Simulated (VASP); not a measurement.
## AlCo3C: single point with PBE

Crystal: AlCo3C.

```xyz
5
Lattice="3.7229 0.0000 0.0000 0.0000 3.7229 0.0000 0.0000 0.0000 3.7229" Properties=species:S:1:pos:R:3 pbc="T T T"
Co    1.8615    1.8615    0.0000
Co    1.8615    0.0000    1.8615
Co    0.0000    1.8615    1.8615
Al    0.0000    0.0000    0.0000
C     1.8615    1.8615    1.8615
```

The cell comes from a database or a generator and needn't be the stable form of this composition.

```
Program             : VASP 6.6.1
Task                : single point
Functional          : PBE
Potentials or basis : VASP PAW PBE potentials, release 64 (Co, Al, C)
Cutoff              : 520 eV
k mesh              : 7 × 7 × 7
Occupations         : fermi-dirac, width 0.05 eV
Spin                : collinear spin, ferromagnetic start
Starting moments    : [3.5, 3.5, 3.5, 0.0, 0.0] μB
```

```json
{
 "Pressure": "-0.7 GPa",
 "Band gap on the k mesh": "none (metal or under the smearing width)",
 "Net moment": "0.00 μB per cell",
 "Valence electrons inside the program's atomic spheres": "Co 8.58; Al 0.74; C 2.48"
}
```

Levels at points of the mesh, in eV from the Fermi level:
Spin up:
| k point | band 13 | band 14 | band 15 | band 16 | band 17 | band 18 | band 19 | band 20 | band 21 | band 22 |
| --- | --- | --- | --- | --- | --- | --- | --- | --- | --- | --- |
| (0.00, 0.00, 0.00) | -1.07 | -1.07 | -1.07 | -0.15 | -0.15 | -0.15 | 0.14 | 3.36 | 3.44 | 3.44 |
Spin down:
```tsv
k point	band 13	band 14	band 15	band 16	band 17	band 18	band 19	band 20	band 21	band 22
(0.00, 0.00, 0.00)	-1.07	-1.07	-1.07	-0.15	-0.15	-0.15	0.14	3.36	3.44	3.44
```

It took 36 s on 1 thread of Intel(R) Xeon(R) 6975P-C (Granite Rapids), with other jobs on the host, peak memory 0.19 GiB.

Caveat: the starting moments collapsed, and a magnetic state may lie lower.
